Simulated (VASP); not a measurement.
**H2CClF: molecular dynamics**

What do the atoms of H2CClF do when heated? The start is a cell from a database of measured crystal structures.

Program: VASP 6.6.1. Level of theory: PBE; plane waves and PAW (Cl, F, C, H). Results are calculated unless marked as measured.

## 1. Starting point

Symmetry: P2_1, No. 4, monoclinic system. Conventional cell: a = 5.021 Å, b = 4.148 Å, c = 6.768 Å, α = 90.00°, β = 108.21°, γ = 90.00°. Nearest to Cl lie 1 C at 1.79 Å. Nearest to F lie 1 C at 1.37 Å. Nearest to C lie 2 H at 1.08 to 1.10 Å and 1 F at 1.37 Å and 1 Cl at 1.79 Å. Nearest to H lie 1 C at 1.08 Å. H has 1 C at 1.10 Å nearest. Farther neighbours and most contacts between anions are not listed.

Coordinates:

```
Cl F C H
1.0
     5.02060    0.00000    0.00000
     0.00000    4.14770    0.00000
    -2.11432    0.00000    6.42885
Cl F C H
2 2 2 4
Direct
  0.83010 0.50610 0.63390
  0.16990 0.00610 0.36610
  0.73720 0.45750 0.98600
  0.26280 0.95750 0.01400
  0.64940 0.63980 0.80840
  0.35060 0.13980 0.19160
  0.42800 0.60600 0.73500
  0.57200 0.10600 0.26500
  0.70800 0.89110 0.85000
  0.29200 0.39110 0.15000
```

## 2. Relax the host

First cell and atoms are relaxed at a raised cutoff, so that later runs start from this functional's own cell.

Input file INCAR:

```
SYSTEM = H2CClF
PREC = Normal
ENCUT = 520
EDIFF = 1E-05
NELM = 120
ISMEAR = 0
SIGMA = 0.1
LREAL = Auto
ALGO = Fast
GGA = PE
NBANDS = 30
LORBIT = 11
LWAVE = .FALSE.
LCHARG = .FALSE.
KPAR = 4
LASPH = .TRUE.
IBRION = 2
NSW = 40
ISIF = 3
EDIFFG = -0.03
POTIM = 0.4
```

Input file POSCAR:

```
H2CClF
1.0
    5.0206000000      0.0000000000      0.0000000000
    0.0000000000      4.1477000000      0.0000000000
   -2.1143188253      0.0000000000      6.4288463713
Cl F C H
2 2 2 4
Direct
    0.8301000000      0.5061000000      0.6339000000
    0.1699000000      0.0061000000      0.3661000000
    0.7372000000      0.4575000000      0.9860000000
    0.2628000000      0.9575000000      0.0140000000
    0.6494000000      0.6398000000      0.8084000000
    0.3506000000      0.1398000000      0.1916000000
    0.4280000000      0.6060000000      0.7350000000
    0.5720000000      0.1060000000      0.2650000000
    0.7080000000      0.8911000000      0.8500000000
    0.2920000000      0.3911000000      0.1500000000
```

Input file KPOINTS:

```
Automatic mesh
0
Gamma
3 4 3
0 0 0
```

The projector-augmented-wave data sets are Cl, F, C and H (PBE family, release 64).

Command:

```bash
$ mpirun -np 4 vasp_std
```

Output:

```text
[banner, memory and clock lines left out]
running    4 mpi-ranks, on    1 nodes
[...]
LDA part: xc-table for (Slater+PW92), standard interpolation
 POSCAR, INCAR and KPOINTS ok, starting setup
[...]
entering main loop
       N       E                     dE             d eps       ncg     rms          rms(c)
DAV:   1     0.237729717885E+03    0.23773E+03   -0.19573E+04   900   0.118E+03
DAV:   2    -0.287360390461E+02   -0.26647E+03   -0.26021E+03  1140   0.257E+02
DAV:   3    -0.473691578364E+02   -0.18633E+02   -0.18535E+02  1178   0.743E+01
DAV:   4    -0.475722968212E+02   -0.20314E+00   -0.20296E+00  1176   0.887E+00
[...]
RMM:  11    -0.452761014978E+02   -0.20754E-04   -0.36972E-04   915   0.117E-01    0.316E-02
RMM:  12    -0.452761198643E+02   -0.18367E-04   -0.16834E-04   899   0.742E-02    0.124E-02
RMM:  13    -0.452761174561E+02    0.24082E-05   -0.32600E-05   711   0.332E-02
   1 F= -.45276117E+02 E0= -.45276117E+02  d E =-.452761E+02
[... from here on, the cycles between the ionic steps are left out ...]
   2 F= -.45237380E+02 E0= -.45237380E+02  d E =0.387376E-01
   4 F= -.45315323E+02 E0= -.45315323E+02  d E =-.327579E-02
   7 F= -.45335909E+02 E0= -.45335909E+02  d E =-.187163E-01
  10 F= -.45343528E+02 E0= -.45343528E+02  d E =-.483662E-02
  13 F= -.45346668E+02 E0= -.45346668E+02  d E =-.797670E-02
  16 F= -.45359691E+02 E0= -.45359691E+02  d E =-.361406E-02
  19 F= -.45361751E+02 E0= -.45361751E+02  d E =-.154984E-02
  22 F= -.45363418E+02 E0= -.45363418E+02  d E =-.545625E-03
  25 F= -.45363584E+02 E0= -.45363584E+02  d E =-.155445E-03
  28 F= -.45363768E+02 E0= -.45363768E+02  d E =-.183986E-03
  31 F= -.45364499E+02 E0= -.45364499E+02  d E =-.406005E-03
  34 F= -.45364909E+02 E0= -.45364909E+02  d E =-.298520E-03
  37 F= -.45365681E+02 E0= -.45365681E+02  d E =-.107026E-02
  39 F= -.45366264E+02 E0= -.45366264E+02  d E =-.583020E-03
  40 F= -.45366567E+02 E0= -.45366567E+02  d E =-.885952E-03
[...]
opt :   0.6804  next Energy=   -45.366573 (dE=-0.892E-03)
```

Run time: 4.5 min. Hardware: 4 MPI ranks of AMD EPYC 7R43, shared host; peak memory 0.69 GiB.

The logs omit lines about the potential files and the build; timing stands in the text.

OUTCAR, selected parts (step 2):

```text
 k-point     1 :       0.0000    0.0000    0.0000
  band No.  band energies     occupation
    ...
     16      -4.3510      2.00000
     17      -3.2506      2.00000
     18      -3.2155      2.00000
     19      -3.0962      2.00000
     20      -2.7629      2.00000
     21       3.8619      0.00000
     22       4.1480      0.00000
     23       4.3078      0.00000
     24       5.4752      0.00000
     25       5.7014      0.00000
    ...

  Total        0.0197195     -0.1342704      0.0291319      0.0000000      0.0000000     -0.0338013
  in kB        0.2094939     -1.4264442      0.3094874      0.0000000      0.0000000     -0.3590940
  external PRESSURE =      -0.3024876 kB  Pullay stress =       0.0000000 kB

 POSITION                                       TOTAL-FORCE (eV/Angst)
 -----------------------------------------------------------------------------------
      2.92555      2.23369      4.29970         0.002316      0.004258     -0.007055
      0.10882      0.06165      2.46314        -0.002316      0.004258      0.007055
      1.71316      1.98849      6.58229        -0.011773      0.007556      0.001469
      1.32121      4.16053      0.18056         0.011773      0.007556     -0.001469
      1.67037      2.78121      5.43577         0.064347      0.001641      0.008556
      1.36400      0.60917      1.32708        -0.064347      0.001641     -0.008556
      0.69661      2.64903      4.95611        -0.022615      0.023043     -0.003533
      2.33776      0.47699      1.80674         0.022615      0.023043      0.003533
      1.89042      3.81641      5.71579        -0.011969     -0.036499     -0.005963
      1.14395      1.64437      1.04706         0.011969     -0.036499      0.005963
 -----------------------------------------------------------------------------------
    total drift:                                0.000002     -0.011748     -0.000003

  FREE ENERGIE OF THE ION-ELECTRON SYSTEM (eV)
  ---------------------------------------------------
  free  energy   TOTEN  =       -45.3665669903 eV

  energy  without entropy=      -45.3665669903  energy(sigma->0) =      -45.36656699

[... 19 further parts left out ...]
[key lines of the parts left out:]
E-fermi :  -2.0615
```

CONTCAR:

```
H2CClF
   1.00000000000000
     5.1519332820262624    0.0000000000000000    0.0412134180144683
     0.0000000000000000    4.3440803107058263    0.0000000000000000
    -2.1175676751348878    0.0000000000000000    6.7216344532698029
  Cl              F               C               H
     2     2     2     4
Direct
     0.8286900234968838    0.5141907720221376    0.6346003359270765
     0.1713099765031164    0.0141907720221378    0.3653996640729233
     0.7331821776311715    0.4577464005116753    0.9747741509398290
     0.2668178223688282    0.9577464005116754    0.0252258490601706
     0.6549653465535932    0.6402301221290305    0.8046813453180575
     0.3450346534464071    0.1402301221290305    0.1953186546819422
     0.4371741740000318    0.6098015904289336    0.7346566963502493
     0.5628258259999680    0.1098015904289335    0.2653433036497508
     0.7146493709888554    0.8785311149082339    0.8459749412898856
     0.2853506290111451    0.3785311149082337    0.1540250587101149
```

Relaxation path (22 of 40):

| step | energy less that of the first step (eV) | largest force (eV/Å) | pressure (GPa) | volume (Å³) |
| --- | --- | --- | --- | --- |
| 1 | 0.0000 | 0.8958 | 2.19 | 133.87 |
| 3 | -0.0359 | 0.2904 | 0.77 | 135.01 |
| 5 | -0.0411 | 0.1937 | 0.39 | 135.74 |
| 7 | -0.0598 | 0.1661 | 0.49 | 139.21 |
| 8 | -0.0558 | 0.4948 | 0.60 | 144.31 |
| 10 | -0.0674 | 0.1758 | 0.46 | 142.29 |
| 12 | -0.0691 | 0.3837 | 0.34 | 145.02 |
| 14 | -0.0752 | 0.1647 | 0.26 | 145.03 |
| 16 | -0.0836 | 0.1033 | -0.15 | 149.72 |
| 18 | -0.0856 | 0.0908 | 0.04 | 150.77 |
| 20 | -0.0867 | 0.0657 | 0.12 | 150.97 |
| 21 | -0.0868 | 0.0773 | 0.13 | 151.04 |
| 23 | -0.0873 | 0.0435 | -0.02 | 151.34 |
| 25 | -0.0875 | 0.0398 | -0.07 | 151.42 |
| 27 | -0.0879 | 0.0432 | -0.01 | 151.39 |
| 29 | -0.0880 | 0.0614 | -0.01 | 151.38 |
| 31 | -0.0884 | 0.0529 | 0.00 | 151.34 |
| 33 | -0.0885 | 0.0648 | -0.03 | 151.32 |
| 34 | -0.0888 | 0.0525 | -0.02 | 151.28 |
| 36 | -0.0895 | 0.1789 | -0.04 | 151.03 |
| 38 | -0.0897 | 0.1203 | -0.05 | 151.06 |
| 40 | -0.0905 | 0.0649 | -0.03 | 150.81 |

| cell as run | before | after | change |
| --- | --- | --- | --- |
| a (Å) | 5.021 | 5.152 | +2.6 % |
| b (Å) | 4.148 | 4.344 | +4.7 % |
| c (Å) | 6.768 | 7.047 | +4.1 % |
| β (°) | 108.21 | 107.03 | -1.1 % |
| volume (Å³/atom) | 13.39 | 15.08 | +12.7 % |

The atoms that moved most (Å, as changes of fractional coordinates times the final cell):

| atom | dx | dy | dz | length |
| --- | --- | --- | --- | --- |
| F3 | 0.003 | 0.001 | -0.076 | 0.076 |
| F4 | -0.003 | 0.001 | 0.076 | 0.076 |
| H9 | 0.043 | -0.055 | -0.027 | 0.074 |
| H10 | -0.043 | -0.055 | 0.027 | 0.074 |
| H7 | 0.048 | 0.017 | -0.002 | 0.051 |
| H8 | -0.048 | 0.017 | 0.002 | 0.051 |
| C6 | -0.037 | 0.002 | 0.025 | 0.044 |
| C5 | 0.037 | 0.002 | -0.025 | 0.044 |

Final coordinates:

```
Cl F C H
1.0
     5.15193    0.00000    0.04121
     0.00000    4.34408    0.00000
    -2.11757    0.00000    6.72163
Cl F C H
2 2 2 4
Direct
  0.82869 0.51419 0.63460
  0.17131 0.01419 0.36540
  0.73318 0.45775 0.97477
  0.26682 0.95775 0.02523
  0.65497 0.64023 0.80468
  0.34503 0.14023 0.19532
  0.43717 0.60980 0.73466
  0.56283 0.10980 0.26534
  0.71465 0.87853 0.84597
  0.28535 0.37853 0.15403
```

The run used up its steps with a largest force of 0.06 eV/Å at its last finished step, so it is continued.

## 3. Going on with the relaxation

The relaxation goes on from its last finished geometry.

INCAR: that of step 2 with these lines changed.

```diff
@@ -16,3 +16,3 @@
 LASPH = .TRUE.
-IBRION = 2
+IBRION = 1
 NSW = 40
@@ -20,2 +20,2 @@
 EDIFFG = -0.03
-POTIM = 0.4
+POTIM = 0.3
```

Input file POSCAR:

```
H2CClF
1.0
    5.1519332820      0.0000000000      0.0412134180
    0.0000000000      4.3440803107      0.0000000000
   -2.1175676751      0.0000000000      6.7216344533
Cl F C H
2 2 2 4
Direct
    0.8286900235      0.5141907720      0.6346003359
    0.1713099765      0.0141907720      0.3653996641
    0.7331821776      0.4577464005      0.9747741509
    0.2668178224      0.9577464005      0.0252258491
    0.6549653466      0.6402301221      0.8046813453
    0.3450346534      0.1402301221      0.1953186547
    0.4371741740      0.6098015904      0.7346566964
    0.5628258260      0.1098015904      0.2653433036
    0.7146493710      0.8785311149      0.8459749413
    0.2853506290      0.3785311149      0.1540250587
```

KPOINTS is that of step 2.

Command:

```bash
$ mpirun -np 4 vasp_std
```

Output:

```text
[... set-up lines as in an earlier step ...]
 entering main loop
       N       E                     dE             d eps       ncg     rms          rms(c)
DAV:   1     0.251632605923E+03    0.25163E+03   -0.18968E+04   900   0.116E+03
DAV:   2    -0.261981965553E+02   -0.27783E+03   -0.27124E+03  1134   0.257E+02
DAV:   3    -0.474038207443E+02   -0.21206E+02   -0.21089E+02  1184   0.779E+01
DAV:   4    -0.476523908654E+02   -0.24857E+00   -0.24822E+00  1176   0.961E+00
DAV:   5    -0.476562153790E+02   -0.38245E-02   -0.38241E-02  1178   0.114E+00    0.163E+01
RMM:   6    -0.458199291895E+02    0.18363E+01   -0.22414E+00   900   0.760E+00    0.858E+00
RMM:   7    -0.454075419093E+02    0.41239E+00   -0.10163E+00   900   0.490E+00    0.265E+00
RMM:   8    -0.453991339435E+02    0.84080E-02   -0.12412E-01   900   0.182E+00    0.690E-01
RMM:   9    -0.453996701450E+02   -0.53620E-03   -0.11407E-02   900   0.616E-01    0.175E-01
RMM:  10    -0.453996527908E+02    0.17354E-04   -0.26500E-03   900   0.307E-01    0.505E-02
RMM:  11    -0.453996869548E+02   -0.34164E-04   -0.45388E-04   926   0.123E-01    0.299E-02
RMM:  12    -0.453997086878E+02   -0.21733E-04   -0.15420E-04   866   0.691E-02    0.116E-02
RMM:  13    -0.453997066870E+02    0.20008E-05   -0.31165E-05   723   0.321E-02
   1 F= -.45399707E+02 E0= -.45399707E+02  d E =-.453997E+02
 BRION: g(F)=  0.504E-03 g(S)=  0.246E-03
 bond charge predicted
       N       E                     dE             d eps       ncg     rms          rms(c)
DAV:   1    -0.454004869345E+02   -0.77825E-03   -0.42059E-02  1114   0.131E+00    0.166E-01
RMM:   2    -0.454000592060E+02    0.42773E-03   -0.13309E-03   900   0.214E-01    0.572E-02
RMM:   3    -0.454000189196E+02    0.40286E-04   -0.33967E-04   900   0.983E-02    0.218E-02
RMM:   4    -0.454000155861E+02    0.33336E-05   -0.33459E-05   727   0.342E-02
   2 F= -.45400016E+02 E0= -.45400016E+02  d E =-.308899E-03
[...]
3 F= -.45400261E+02 E0= -.45400261E+02  d E =-.245073E-03
 BRION: g(F)=  0.209E-03 g(S)=  0.144E-03 retain N=  2 mean eig= 0.45
 eig:   0.581  0.312
 bond charge predicted
       N       E                     dE             d eps       ncg     rms          rms(c)
DAV:   1    -0.454013948778E+02   -0.11245E-02   -0.30422E-02   960   0.113E+00    0.204E-01
RMM:   2    -0.454006931725E+02    0.70171E-03   -0.20132E-03   900   0.254E-01    0.568E-02
RMM:   3    -0.454006360006E+02    0.57172E-04   -0.36171E-04   900   0.982E-02    0.274E-02
RMM:   4    -0.454006311397E+02    0.48609E-05   -0.45720E-05   820   0.373E-02
   4 F= -.45400631E+02 E0= -.45400631E+02  d E =-.370481E-03
 BRION: g(F)=  0.109E-03 g(S)=  0.153E-03 retain N=  3 mean eig= 2.12
 eig:   0.163  1.872  4.334
 reached required accuracy - stopping structural energy minimisation
```

The job ended after 41 s (4 MPI ranks; peak memory 0.66 GiB).

OUTCAR, selected parts (step 3):

```text
  LATTYP: Found a simple monoclinic cell.
 ALAT       =     5.1520981248
 B/A-ratio  =     0.8431672312
 C/A-ratio  =     1.3678508491
 COS(beta)  =    -0.2928399124

 Found     15 irreducible k-points:

   dimension x,y,z NGX =    30 NGY =   24 NGZ =   40
   dimension x,y,z NGXF=    60 NGYF=   48 NGZF=   80

   ENCUT  =  520.0 eV  38.22 Ry    6.18 a.u.   9.58  8.08 13.10*2*pi/ulx,y,z

   NELECT =      40.0000    total number of electrons

 E-fermi :  -2.0861

 k-point     1 :       0.0000    0.0000    0.0000
  band No.  band energies     occupation
    ...
     16      -4.3645      2.00000
     17      -3.2689      2.00000
     18      -3.2364      2.00000
     19      -3.1117      2.00000
     20      -2.7808      2.00000
     21       3.8431      0.00000
     22       4.1227      0.00000
     23       4.2777      0.00000
     24       5.4501      0.00000
     25       5.6844      0.00000
    ...

 k-point     2 :       0.3333    0.0000    0.0000
  band No.  band energies     occupation
    ...
     16      -4.3078      2.00000
     17      -3.2387      2.00000
     18      -3.1310      2.00000
     19      -2.8078      2.00000
     20      -2.6559      2.00000
     21       3.5713      0.00000
     22       4.0977      0.00000
     23       4.6265      0.00000
     24       5.3121      0.00000
     25       5.7033      0.00000
    ...

  Total        0.1069766      0.1637456      0.1128922      0.0000000      0.0000000      0.0317380
  in kB        1.1324559      1.7334140      1.1950792      0.0000000      0.0000000      0.3359792
  external PRESSURE =       1.3536497 kB  Pullay stress =       0.0000000 kB

  energy-cutoff  :      520.00
  volume of cell :      151.35
      direct lattice vectors                 reciprocal lattice vectors
     5.157495909  0.000000000  0.040743659     0.193411154  0.000000000  0.060936167
     0.000000000  4.349173565  0.000000000     0.000000000  0.229928741  0.000000000
    -2.120539328  0.000000000  6.730583462    -0.001170816  0.000000000  0.148206652

 POSITION                                       TOTAL-FORCE (eV/Angst)
 -----------------------------------------------------------------------------------
      2.92805      2.23658      4.30490        -0.008539      0.003905      0.008543
      0.10891      0.06200      2.46643         0.008539      0.003905     -0.008543
      1.71373      1.99224      6.58993         0.001449      0.013841     -0.024257
      1.32323      4.16683      0.18139        -0.001449      0.013841      0.024257
      1.67354      2.78371      5.44216         0.013017     -0.013488     -0.003752
      1.36342      0.60912      1.32917        -0.013017     -0.013488      0.003752
      0.69796      2.65381      4.96317         0.011451      0.010936      0.001791
      2.33899      0.47923      1.80816        -0.011451      0.010936     -0.001791
      1.89175      3.81826      5.72253         0.008994     -0.015195     -0.003238
      1.14521      1.64368      1.04879        -0.008994     -0.015195      0.003238
 -----------------------------------------------------------------------------------
    total drift:                                0.000001      0.040691      0.000002

  FREE ENERGIE OF THE ION-ELECTRON SYSTEM (eV)
  ---------------------------------------------------
  free  energy   TOTEN  =       -45.4006311397 eV

  energy  without entropy=      -45.4006311397  energy(sigma->0) =      -45.40063114

 reached required accuracy - stopping structural energy minimisation

 total charge
# of ion       s       p       d       tot
------------------------------------------
    1        1.604   3.518   0.000   5.122
    2        1.604   3.518   0.000   5.122
    3        1.747   4.355   0.000   6.102
    4        1.747   4.355   0.000   6.102
    5        0.836   1.610   0.000   2.445
    6        0.836   1.610   0.000   2.445
    7        0.647   0.047   0.000   0.694
    8        0.647   0.047   0.000   0.694
    9        0.646   0.048   0.000   0.694
   10        0.646   0.048   0.000   0.694
--------------------------------------------------
tot         10.958  19.156   0.000  30.115

[... 3 parts as in an earlier step ...]

[... 7 further parts left out ...]
```

CONTCAR:

```
H2CClF
   1.00000000000000
     5.1574959090407768    0.0000000000000000    0.0407436587769401
     0.0000000000000000    4.3491735645842695    0.0000000000000000
    -2.1205393276094098    0.0000000000000000    6.7305834617373668
  Cl              F               C               H
     2     2     2     4
Direct
     0.8286418783596096    0.5142548762702569    0.6345869140023622
     0.1713581216403904    0.0142548762702570    0.3654130859976379
     0.7330188964750000    0.4580736255985216    0.9746654254816045
     0.2669811035250001    0.9580736255985215    0.0253345745183955
     0.6553050922582847    0.6400550708018712    0.8046049186926080
     0.3446949077417155    0.1400550708018712    0.1953950813073921
     0.4374302433145221    0.6101880946866010    0.7347569066002863
     0.5625697566854778    0.1101880946866010    0.2652430933997137
     0.7145944498323613    0.8779283325427442    0.8459027629964196
     0.2854055501676386    0.3779283325427443    0.1540972370035805
```

The gap is read on the k-mesh alone, so it is an upper bound where the band edges lie off the mesh. The run keeps the 2 symmetry operations of its start, so it cannot find a distortion of lower symmetry.

Step by step:

| step | energy less that of the first step (eV) | largest force (eV/Å) | pressure (GPa) | volume (Å³) |
| --- | --- | --- | --- | --- |
| 1 | 0.0000 | 0.0698 | 0.17 | 150.81 |
| 2 | -0.0003 | 0.0763 | 0.12 | 151.02 |
| 3 | -0.0006 | 0.0405 | 0.14 | 151.10 |
| 4 | -0.0009 | 0.0280 | 0.14 | 151.35 |

| cell as run | before | after | change |
| --- | --- | --- | --- |
| a (Å) | 5.152 | 5.158 | +0.1 % |
| b (Å) | 4.344 | 4.349 | +0.1 % |
| c (Å) | 7.047 | 7.057 | +0.1 % |
| volume (Å³/atom) | 15.08 | 15.13 | +0.4 % |

Final coordinates:

```
Cl F C H
1.0
     5.15750    0.00000    0.04074
     0.00000    4.34917    0.00000
    -2.12054    0.00000    6.73058
Cl F C H
2 2 2 4
Cartesian
  2.9281 2.2366 4.3049
  0.1089 0.0620 2.4664
  1.7137 1.9922 6.5899
  1.3232 4.1668 0.1814
  1.6735 2.7837 5.4422
  1.3634 0.6091 1.3292
  0.6980 2.6538 4.9632
  2.3390 0.4792 1.8082
  1.8917 3.8183 5.7225
  1.1452 1.6437 1.0488
```

A gap read on the k-mesh alone can miss the band edges.

Numbers from this step:

```yaml
electronic_cycles: 24
electrons: 40
free_energy_toten: -45.40 eV
fermi_energy: -2.086 eV
metallic: no
gap_on_the_k_mesh: 6.209 eV
least_direct_gap_on_the_k_mesh: 6.227 eV
```

The run ended after 4 ionic steps, 0.001 eV below its first step, once forces and stress met EDIFFG = -0.03.

(Continued in part 2 of 3.)

[Lines on the potential files, build, host, timing and source positions are cut from VASP's logs without a mark.]

[Logs are printed without paths, hosts, clocks, repeated set-up lines and the standing remarks that a program may print on its own settings, such as how far it seeks lower states.]

[Hosts, paths, dates, database ids (printed as entryN), source tags and the programs' standing remarks are cut or masked in the printed files.]

[Runs that stopped without an error message from VASP are left out.]
